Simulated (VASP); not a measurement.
A run of VASP 6.6.1:

Contents of INCAR:

```
SYSTEM = RuBr6
PREC = Accurate ; ENCUT = 520
EDIFF = 1E-7 ; ISMEAR = -1
SIGMA = 0.1 ; LREAL = .FALSE.
LASPH = .TRUE. ; NELM = 60
ALGO = Fast ; ISIF = 2
LWAVE = .FALSE. ; LCHARG = .TRUE.
GGA = PE ; LELF = .TRUE.
LVHAR = .TRUE. ; NBANDS = 37
```

KPOINTS

```
Automatic mesh
0
G
  3 3 3
  0 0 0
```

The input POSCAR:

```
RuBr6
1.0
    6.5136735600     -0.0000002900      0.0000000000
   -3.2568365300      5.6410069200      0.0000000000
    0.0000000000      0.0000000000      5.8844340000
Ru Br
1 6
Direct
   -0.0003468219     -0.0015036323      0.5010328946
    0.3673069948      0.3077415311      0.3193408236
   -0.0587817805      0.3077721775      0.6826471331
    0.7632089820     -0.0015640432      0.1696695043
    0.6320112979      0.6892468381      0.6827497768
    0.0580635202      0.6892058585      0.3194154272
    0.2361176681     -0.0014257971      0.8323867682
```

Potentials or basis: VASP PAW PBE potentials, release 64 (Ru_pv, Br).

Run with:

```bash
$ cat potpaw_PBE.64/Ru_pv/POTCAR potpaw_PBE.64/Br/POTCAR > POTCAR
$ mpirun -np 1 vasp_std > vasp.out
```

Hardware: 1 thread of Intel(R) Xeon(R) Platinum 8259CL CPU @ 2.50GHz (Skylake/Cascade Lake) (shared host).

Task: Estimate the wall time of this run.

Result: It took 3.8 min on 1 thread of Intel(R) Xeon(R) Platinum 8259CL CPU @ 2.50GHz (Skylake/Cascade Lake), with other jobs on the host, peak memory 0.37 GiB. Counts: scf iterations 18, k points 14.
